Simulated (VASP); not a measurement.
**A VASP study of W (Tungsten) (PBE): structure first, properties next**

What structure and properties does PBE give W (Tungsten), and how near are they to the measured ones? The steps: relaxing cell and atoms (PBE), single point with fields (PBE), band structure (PBE), density of states (PBE), volume scan with PBE, fit for PBE, elastic constants (PBE), core levels (PBE) and band structure (PBE + SOC). The start is a cell from a database of measured crystal structures.

Method: PBE; plane waves and PAW (W), in the first sound run; inputs show where later runs differ, in VASP 6.6.1.

Experimental background.

For W, body-centred cubic (as-printed pure W, laser powder bed fusion), “Alloying Effects on the Microstructure and Properties of Laser Additively Manufactured Tungsten Materials” (2023, arxiv:2311.02034) gives, by synchrotron XRD, Rietveld refinement: lattice constant a (a of BCC W) 3.16047 ± 6e-05 Å [as-printed laser additively manufactured sample, below full density, with slight …].

**1. Set-up**

Before any relaxation, the start is as follows. It takes space group Im-3m (No. 229, cubic). Conventional cell: a = 3.165 Å, b = 3.165 Å, c = 3.165 Å, α = 90.00°, β = 90.00°, γ = 90.00°. W has 8 W at 2.74 Å nearest.

As a file:

```cif
data_structure
_symmetry_space_group_name_H-M 'P 1'
_symmetry_Int_Tables_number 1
_cell_length_a 2.7407
_cell_length_b 2.7407
_cell_length_c 2.7407
_cell_angle_alpha 109.471
_cell_angle_beta 109.471
_cell_angle_gamma 109.471
_cell_volume 15.85
loop_
_atom_site_label
_atom_site_type_symbol
_atom_site_fract_x
_atom_site_fract_y
_atom_site_fract_z
_atom_site_occupancy
W1 W 0.00000 0.00000 0.00000 1
```

**2. Relaxing cell and atoms (PBE)**

The start need not lie at this functional's minimum. ISIF = 3 frees volume, shape and positions, and EDIFFG sets the threshold on forces and stress at which the search stops. PBE, the usual starting point, adds the gradient of the density.

Input file INCAR:

```
SYSTEM = W
PREC = Accurate
ENCUT = 400
EDIFF = 1E-06
NELM = 100
ISMEAR = 1
SIGMA = 0.2
LREAL = .FALSE.
ALGO = Normal
GGA = PE
NBANDS = 9
LORBIT = 11
LWAVE = .FALSE.
LCHARG = .FALSE.
KPAR = 2
IBRION = 2
NSW = 60
ISIF = 3
EDIFFG = -0.01
```

Input file POSCAR:

```
W
1.0
   -1.5823450000      1.5823450000      1.5823450000
    1.5823450000     -1.5823450000      1.5823450000
    1.5823450000      1.5823450000     -1.5823450000
W
1
Direct
    0.0000000000      0.0000000000      0.0000000000
```

Input file KPOINTS:

```
Automatic mesh
0
Gamma
9 9 9
0 0 0
```

PAW data sets: W (PBE family, release 64).

Launch:

```bash
$ mpirun -np 2 vasp_std
```

The program printed:

```text
[banner, memory and clock lines left out]
running    2 mpi-ranks, on    1 nodes
 distrk:  each k-point on    1 cores,    2 groups
 distr:  one band on    1 cores,    1 groups

 POSCAR found type information on POSCAR W
 POSCAR found :  1 types and       1 ions
 LDA part: xc-table for (Slater+PW92), standard interpolation
 POSCAR, INCAR and KPOINTS ok, starting setup
 FFT: planning ... GRIDC
 FFT: planning ... GRID_SOFT
 FFT: planning ... GRID
 WAVECAR not read
 entering main loop
       N       E                     dE             d eps       ncg     rms          rms(c)
DAV:   1     0.239280539932E+01    0.23928E+01   -0.25178E+03   646   0.452E+02
DAV:   2    -0.133641929180E+02   -0.15757E+02   -0.14976E+02   717   0.112E+02
DAV:   3    -0.137103262073E+02   -0.34613E+00   -0.34485E+00   772   0.129E+01
DAV:   4    -0.137112161527E+02   -0.88995E-03   -0.88986E-03   721   0.676E-01
DAV:   5    -0.137112184578E+02   -0.23051E-05   -0.23062E-05   739   0.287E-02    0.206E+01
DAV:   6    -0.132247413238E+02    0.48648E+00   -0.34885E-01   711   0.382E+00    0.101E+01
DAV:   7    -0.130318636710E+02    0.19288E+00   -0.44344E-01   719   0.414E+00    0.374E-01
DAV:   8    -0.130308920034E+02    0.97167E-03   -0.24581E-03   672   0.391E-01    0.189E-01
DAV:   9    -0.130304668087E+02    0.42519E-03   -0.40535E-04   745   0.937E-02    0.625E-02
DAV:  10    -0.130304669835E+02   -0.17474E-06   -0.33768E-05   738   0.408E-02    0.178E-02
DAV:  11    -0.130304649802E+02    0.20033E-05   -0.68026E-07   457   0.104E-02    0.535E-03
DAV:  12    -0.130304650612E+02   -0.80989E-07   -0.21831E-08   345   0.156E-03
   1 F= -.13030465E+02 E0= -.13028671E+02  d E =-.130305E+02
 curvature:   0.00 expect dE= 0.000E+00 dE for cont linesearch  0.000E+00
 trial: gam= 0.00000 g(F)=  0.898E-64 g(S)=  0.452E-02 ort = 0.000E+00 (trialstep = 0.100E+01)
 search vector abs. value=  0.452E-02
 bond charge predicted
       N       E                     dE             d eps       ncg     rms          rms(c)
DAV:   1    -0.130290964831E+02    0.13685E-02   -0.22084E-01   632   0.333E+00    0.141E+00
DAV:   2    -0.130258419393E+02    0.32545E-02   -0.33128E-03   684   0.428E-01    0.608E-01
DAV:   3    -0.130248533102E+02    0.98863E-03   -0.25245E-03   768   0.310E-01    0.106E-02
DAV:   4    -0.130248599875E+02   -0.66773E-05   -0.15903E-05   674   0.266E-02    0.779E-03
DAV:   5    -0.130248650514E+02   -0.50640E-05   -0.15490E-05   690   0.186E-02    0.236E-03
DAV:   6    -0.130248652367E+02   -0.18523E-06   -0.94577E-08   353   0.256E-03
   2 F= -.13024865E+02 E0= -.13022924E+02  d E =0.559982E-02
 trial-energy change:    0.005600  1 .order    0.005468   -0.004521    0.015458
 step:   0.2195(harm=  0.2263)  dis= 0.00000  next Energy=   -13.030960 (dE=-0.495E-03)
 bond charge predicted
       N       E                     dE             d eps       ncg     rms          rms(c)
DAV:   1    -0.130334416326E+02   -0.85766E-02   -0.13621E-01   632   0.265E+00    0.110E+00
DAV:   2    -0.130314978106E+02    0.19438E-02   -0.19129E-03   694   0.321E-01    0.476E-01
DAV:   3    -0.130309370720E+02    0.56074E-03   -0.14777E-03   784   0.240E-01    0.872E-03
DAV:   4    -0.130309445553E+02   -0.74833E-05   -0.10807E-05   692   0.213E-02    0.789E-03
DAV:   5    -0.130309510171E+02   -0.64617E-05   -0.80726E-06   703   0.138E-02    0.172E-03
DAV:   6    -0.130309509211E+02    0.96008E-07   -0.72333E-08   321   0.214E-03
   3 F= -.13030951E+02 E0= -.13029123E+02  d E =-.485860E-03
 curvature:  -0.11 expect dE=-0.173E-08 dE for cont linesearch -0.173E-08
 trial: gam=-0.00183 g(F)=  0.165E-64 g(S)=  0.153E-07 ort = 0.831E-05 (trialstep = 0.844E+00)
 search vector abs. value=  0.100E-09
 reached required accuracy - stopping structural energy minimisation
```

The job ended after 4.2 s (2 MPI ranks of AMD EPYC 7R43, shared host; peak memory 0.19 GiB; 7.2 s of CPU time).

Lines that name or quote the potential files are left out of all logs, and their timing lines are given in words.

OUTCAR, selected parts (step 2):

```text
ion  position               nearest neighbor table
   1  0.000  0.000  0.000-

  LATTYP: Found a body centered cubic cell.
 ALAT       =     3.1646900000

 Subroutine GETGRP returns: Found 48 space group operations
 (whereof 48 operations were pure point group operations)

The static configuration has the point symmetry O_h .

 Found     35 irreducible k-points:

   k-points           NKPTS =     35   k-points in BZ     NKDIM =     35   number of bands    NBANDS=      9

   dimension x,y,z NGX =    18 NGY =   18 NGZ =   18
   dimension x,y,z NGXF=    36 NGYF=   36 NGZF=   36

   ENCUT  =  400.0 eV  29.40 Ry    5.42 a.u.   4.47  4.47  4.47*2*pi/ulx,y,z

   NELECT =       6.0000    total number of electrons

 k-points in reciprocal lattice and weights: Automatic mesh
   0.00000000  0.00000000  0.00000000       0.001
   0.11111111  0.00000000  0.00000000       0.016
   0.22222222  0.00000000  0.00000000       0.016
   0.33333333  0.00000000  0.00000000       0.016
   0.44444444  0.00000000  0.00000000       0.016
   0.11111111  0.11111111  0.00000000       0.033
   0.22222222  0.11111111  0.00000000       0.066
   0.33333333  0.11111111 -0.00000000       0.066
   0.44444444  0.11111111  0.00000000       0.033
[...]
-0.44444444 -0.44444444  0.33333333       0.011
  -0.44444444  0.44444444  0.44444444       0.008

 average (electrostatic) potential at core
       1 -37.9914

 E-fermi :   7.8179

 k-point     1 :       0.0000    0.0000    0.0000
  band No.  band energies     occupation
      1      -1.8262      2.00000
      2       6.5239      2.00000
      3       6.5239      2.00000
      4       6.5239      2.00000
      5       9.9664     -0.00000
      6       9.9664     -0.00000
      7      22.9677      0.00000
      8      22.9677      0.00000
      9      22.9677      0.00000

 k-point     2 :       0.1111    0.0000    0.0000
  band No.  band energies     occupation
      1      -1.2605      2.00000
      2       6.1867      2.00000
      3       6.4219      2.00000
      4       7.0952      2.00000
      5       9.5174     -0.00000
      6       9.9822     -0.00000
      7      23.4011      0.00000
      8      23.9579      0.00000
      9      24.2247      0.00000

 k-point     3 :       0.2222    0.0000    0.0000
  band No.  band energies     occupation
      1       0.1641      2.00000
      2       5.4319      2.00000
      3       5.9889      2.00000
      4       8.7291     -0.00000
      5       9.2832     -0.00000
      6      10.1065     -0.00000
      7      23.3771      0.00000
      8      25.0215      0.00000
    ...

  Total        0.0003248      0.0003248      0.0003248      0.0000000      0.0000000      0.0000000
  in kB        0.0326574      0.0326574      0.0326574      0.0000000      0.0000000      0.0000000
  external PRESSURE =       0.0326574 kB  Pullay stress =       0.0000000 kB

  energy-cutoff  :      400.00
  volume of cell :       15.94
      direct lattice vectors                 reciprocal lattice vectors
    -1.585306847  1.585306847  1.585306847     0.000000000  0.315396354  0.315396354
     1.585306847 -1.585306847  1.585306847     0.315396354  0.000000000  0.315396354
     1.585306847  1.585306847 -1.585306847     0.315396354  0.315396354  0.000000000

 POSITION                                       TOTAL-FORCE (eV/Angst)
 -----------------------------------------------------------------------------------
      0.00000      0.00000     -0.00000         0.000000     -0.000000      0.000000
 -----------------------------------------------------------------------------------
    total drift:                                0.000000     -0.000000      0.000000

  FREE ENERGIE OF THE ION-ELECTRON SYSTEM (eV)
  ---------------------------------------------------
  free  energy   TOTEN  =       -13.0309509211 eV

  energy  without entropy=      -13.0254658661  energy(sigma->0) =      -13.02912257

 reached required accuracy - stopping structural energy minimisation

 total charge
# of ion       s       p       d       tot
------------------------------------------
    1        0.676   0.716   4.152   5.545

[... 3 further parts left out ...]
```

The k-mesh is coarse for a metal. The data set W keeps the semicore shell frozen, which is cheaper and a little less accurate. The run keeps the 48 symmetry operations of its start, so it cannot find a distortion of lower symmetry.

Step by step:

| step | energy less that of the first step (eV) | largest force (eV/Å) | pressure (GPa) | volume (Å³) |
| --- | --- | --- | --- | --- |
| 1 | 0.0000 | 0.0000 | 1.79 | 15.85 |
| 2 | 0.0056 | 0.0000 | -5.96 | 16.26 |
| 3 | -0.0005 | 0.0000 | 0.00 | 15.94 |

| conventional cell, symmetrised | before | after | change |
| --- | --- | --- | --- |
| a (Å) | 3.165 | 3.171 | +0.2 % |
| b (Å) | 3.165 | 3.171 | +0.2 % |
| c (Å) | 3.165 | 3.171 | +0.2 % |
| volume (Å³/atom) | 15.85 | 15.94 | +0.6 % |

The relaxed structure:

```xyz
1
Lattice="-1.5853 1.5853 1.5853 1.5853 -1.5853 1.5853 1.5853 1.5853 -1.5853" Properties=species:S:1:pos:R:3 pbc="T T T"
W     0.0000    0.0000    0.0000
```

This step gave:

```
electrons                       : 6
bands                           : 9
irreducible k-points            : 35
symmetry operations             : 48
free energy (TOTEN)             : -13.03 eV
energy at zero smearing         : -13.03 eV
Fermi energy                    : 7.818 eV
pressure                        : 0.003266 GPa
metallic                        : yes
SCF cycles over all ionic steps : 24
```

It ends with forces that vanish by symmetry and a pressure of 0.00 GPa. The volume lies +0.6 % from that of the database's start.

**3. Single point with fields (PBE)**

A single point on the relaxed cell gives a clean self-consistent state, with density, ELF and potential written out.

Changes to INCAR since step 2:

```diff
@@ -13,7 +13,5 @@
 LWAVE = .FALSE.
-LCHARG = .FALSE.
-KPAR = 2
-IBRION = 2
-NSW = 60
-ISIF = 3
-EDIFFG = -0.01
+LCHARG = .TRUE.
+ISIF = 2
+LELF = .TRUE.
+LVHAR = .TRUE.
```

Input file POSCAR:

```
W
1.0
   -1.5853068471      1.5853068471      1.5853068471
    1.5853068471     -1.5853068471      1.5853068471
    1.5853068471      1.5853068471     -1.5853068471
W
1
Direct
    0.0000000000      0.0000000000      0.0000000000
```

KPOINTS is that of step 2.

Launch:

```bash
$ mpirun -np 2 vasp_std
```

The program printed:

```text
[banner, memory and clock lines left out]
running    2 mpi-ranks, on    1 nodes
 distrk:  each k-point on    2 cores,    1 groups
 distr:  one band on    1 cores,    2 groups

 POSCAR found type information on POSCAR W
 POSCAR found :  1 types and       1 ions
 LDA part: xc-table for (Slater+PW92), standard interpolation
|                                                                             |
|           W    W    AA    RRRRR   N    N  II  N    N   GGGG   !!!           |
|           W    W   A  A   R    R  NN   N  II  NN   N  G    G  !!!           |
|           W    W  A    A  R    R  N N  N  II  N N  N  G       !!!           |
|           W WW W  AAAAAA  RRRRR   N  N N  II  N  N N  G  GGG   !            |
|           WW  WW  A    A  R   R   N   NN  II  N   NN  G    G                |
|           W    W  A    A  R    R  N    N  II  N    N   GGGG   !!!           |
|                                                                             |
|     The number of bands has been changed from the values supplied in        |
|     The orbitals not found in the WAVECAR file will be initialized with     |
|     random numbers, which is usually adequate. For correlated               |
|     calculations, however, you should redo the groundstate calculation.     |
|     I found NBANDS = 9. Now, NBANDS = 10.                                   |
|                                                                             |

 POSCAR, INCAR and KPOINTS ok, starting setup
 FFT: planning ... GRIDC
 FFT: planning ... GRID_SOFT
 FFT: planning ... GRID
 WAVECAR not read
 entering main loop
       N       E                     dE             d eps       ncg     rms          rms(c)
DAV:   1     0.566556244994E+01    0.56656E+01   -0.25622E+03   700   0.415E+02
DAV:   2    -0.133444276212E+02   -0.19010E+02   -0.17824E+02   838   0.115E+02
DAV:   3    -0.137164216732E+02   -0.37199E+00   -0.37091E+00   822   0.123E+01
DAV:   4    -0.137172843017E+02   -0.86263E-03   -0.86259E-03   778   0.706E-01
DAV:   5    -0.137172868993E+02   -0.25975E-05   -0.25973E-05   792   0.366E-02    0.204E+01
DAV:   6    -0.132261720633E+02    0.49111E+00   -0.32135E-01   772   0.347E+00    0.996E+00
DAV:   7    -0.130323553416E+02    0.19382E+00   -0.41143E-01   796   0.374E+00    0.376E-01
DAV:   8    -0.130314260988E+02    0.92924E-03   -0.29384E-03   752   0.400E-01    0.203E-01
DAV:   9    -0.130309974613E+02    0.42864E-03   -0.41680E-04   796   0.870E-02    0.881E-02
DAV:  10    -0.130309905574E+02    0.69040E-05   -0.52805E-05   798   0.488E-02    0.204E-02
DAV:  11    -0.130309886694E+02    0.18880E-05   -0.11248E-06   642   0.116E-02    0.694E-03
DAV:  12    -0.130309887529E+02   -0.83562E-07   -0.20941E-08   376   0.120E-03
   1 F= -.13030989E+02 E0= -.13029160E+02  d E =-.548503E-02
```

It took 2.8 s on 2 MPI ranks; peak memory 0.15 GiB; 4.6 s of CPU time.

From OUTCAR (step 3):

```text
  LATTYP: Found a body centered cubic cell.
 ALAT       =     3.1706136942

The static configuration has the point symmetry O_h .

 Found     35 irreducible k-points:

   k-points           NKPTS =     35   k-points in BZ     NKDIM =     35   number of bands    NBANDS=     10

   ENCUT  =  400.0 eV  29.40 Ry    5.42 a.u.   4.48  4.48  4.48*2*pi/ulx,y,z

   NELECT =       6.0000    total number of electrons

 E-fermi :   7.8179

 k-point     1 :       0.0000    0.0000    0.0000
  band No.  band energies     occupation
      1      -1.8262      2.00000
      2       6.5239      2.00000
      3       6.5239      2.00000
      4       6.5239      2.00000
      5       9.9664     -0.00000
      6       9.9664     -0.00000
      7      22.9677      0.00000
      8      22.9677      0.00000
      9      22.9677      0.00000
    ...

 k-point     2 :       0.1111    0.0000    0.0000
  band No.  band energies     occupation
      1      -1.2605      2.00000
      2       6.1866      2.00000
      3       6.4219      2.00000
      4       7.0951      2.00000
      5       9.5174     -0.00000
      6       9.9822     -0.00000
      7      23.4011      0.00000
      8      23.9579      0.00000
      9      24.2247      0.00000
    ...

  Total        0.0006588      0.0006588      0.0006588     -0.0000000      0.0000000      0.0000000
  in kB        0.0662267      0.0662267      0.0662267     -0.0000000      0.0000000      0.0000000
  external PRESSURE =       0.0662267 kB  Pullay stress =       0.0000000 kB

 POSITION                                       TOTAL-FORCE (eV/Angst)
 -----------------------------------------------------------------------------------
      0.00000      0.00000      0.00000         0.000000      0.000000     -0.000000
 -----------------------------------------------------------------------------------
    total drift:                               -0.000000      0.000000      0.000000

  FREE ENERGIE OF THE ION-ELECTRON SYSTEM (eV)
  ---------------------------------------------------
  free  energy   TOTEN  =       -13.0309887529 eV

  energy  without entropy=      -13.0255037184  energy(sigma->0) =      -13.02916041

[... 6 parts as in an earlier step ...]

[... 5 further parts left out ...]
```

This step gave:

```yaml
scf_cycles: 12
bands: 10
pressure: 0.006623 GPa
```

Valence electrons inside each PAW sphere by angular momentum. Sphere charges, by row:

```
atom  s (e)  p (e)  d (e)  tot (e)
  W1  0.676  0.716  4.152    5.545
```

Electrostatic potential energy in the ac plane of the conventional cell at fractional y = 0.000, with atoms of W within 0.2 Å of it. With pseudopotentials it is smooth inside the atoms' cores, unlike the true potential.

Values in eV, 14 rows by 14 columns, each cell a mean:
```
-32 -31 -27 -21 -13  -6  -1   0  -2  -8 -15 -23 -29 -32
-30 -28 -24 -18 -11  -4  -1   0  -1  -6 -13 -19 -26 -29
-24 -22 -18 -13  -7  -2   0   1   0  -4  -9 -14 -19 -23
-16 -15 -12  -7  -3  -1   1   1   0  -1  -5  -9 -13 -15
 -9  -8  -5  -3  -1   0   1   1   1   0  -1  -4  -6  -8
 -2  -2  -1   0   0   1   0   0   0   1   0   0  -1  -2
  0   0   1   1   1   1   0   0   0   1   1   1   0   0
 -2  -1   0   0   1   1   0   0   0   1   1   0  -1  -1
 -6  -5  -3  -2   0   0   1   1   1   0  -1  -2  -4  -6
-14 -13 -10  -6  -3   0   1   1   0  -1  -3  -7 -11 -13
-22 -20 -16 -11  -6  -2   0   1   0  -3  -7 -13 -18 -21
-28 -27 -22 -16 -10  -3   0   1  -1  -5 -12 -18 -24 -27
-32 -31 -27 -20 -13  -5  -1   0  -2  -8 -15 -22 -28 -31
-32 -32 -28 -22 -14  -6  -2   0  -2  -9 -16 -24 -30 -32
```
Columns run along a (3.2 Å; values clipped at the 3rd and 97th percentile), rows up along c (3.2 Å), edges of the conventional cell, whose origin can differ from the input's. Atoms in or near the plane, at fractional coordinates: W at (0.00, 0.00).

ELF in the ac plane of the conventional cell at fractional y = 0.000, with atoms of W within 0.2 Å of it. It is the smooth field of the valence electrons, not physical close to the nuclei.

Ten even steps from '0' (0.00) to '9' (0.53), each cell a mean:
```
00012468632000
00123579753200
01345799875420
12467899987532
33578999998753
56899988899876
78999988899998
67899988899976
34689999998754
12467999987532
01356899976421
00134689854310
00012478632100
00001367531000
```
Columns run along a (3.2 Å), rows up along c (3.2 Å), edges of the conventional cell, whose origin can differ from the input's. Atoms in or near the plane, at fractional coordinates: W at (0.00, 0.00).

Valence density in the ac plane of the conventional cell at fractional y = 0.000, with atoms of W within 0.2 Å of it. It is the smooth field of the valence electrons, not physical close to the nuclei.

Ten even steps from '0' (0.26 e/Å³) to '9' (0.85 e/Å³), each cell a mean:
```
87531000002367
56531000002466
34431000002343
12211000001222
00100000000000
00000000000000
00000000000000
00000000000000
00000000000000
11111000001111
23321000001333
45531000012455
87531000002467
98421000001358
```
Columns run along a (3.2 Å), rows up along c (3.2 Å), edges of the conventional cell, whose origin can differ from the input's. Atoms in or near the plane, at fractional coordinates: W at (0.00, 0.00).

In this run the pressure is 0.01 GPa, small enough to go on.

(Continued in part 2 of 5.)

[Lines on the potential files, build, host, timing and source positions are cut from VASP's logs without a mark.]

[Logs are printed without paths, hosts, clocks, repeated set-up lines and the standing remarks that a program may print on its own settings, such as how far it seeks lower states.]

[Hosts, paths, dates, database ids (printed as entryN), source tags and the programs' standing remarks are cut or masked in the printed files.]

[A measured line is paired with the nearest computed mode of its activity, which favours agreement.]

[In band tables of VASP the shares of atoms and orbitals are scaled to a sum of 1 inside the atoms' spheres.]
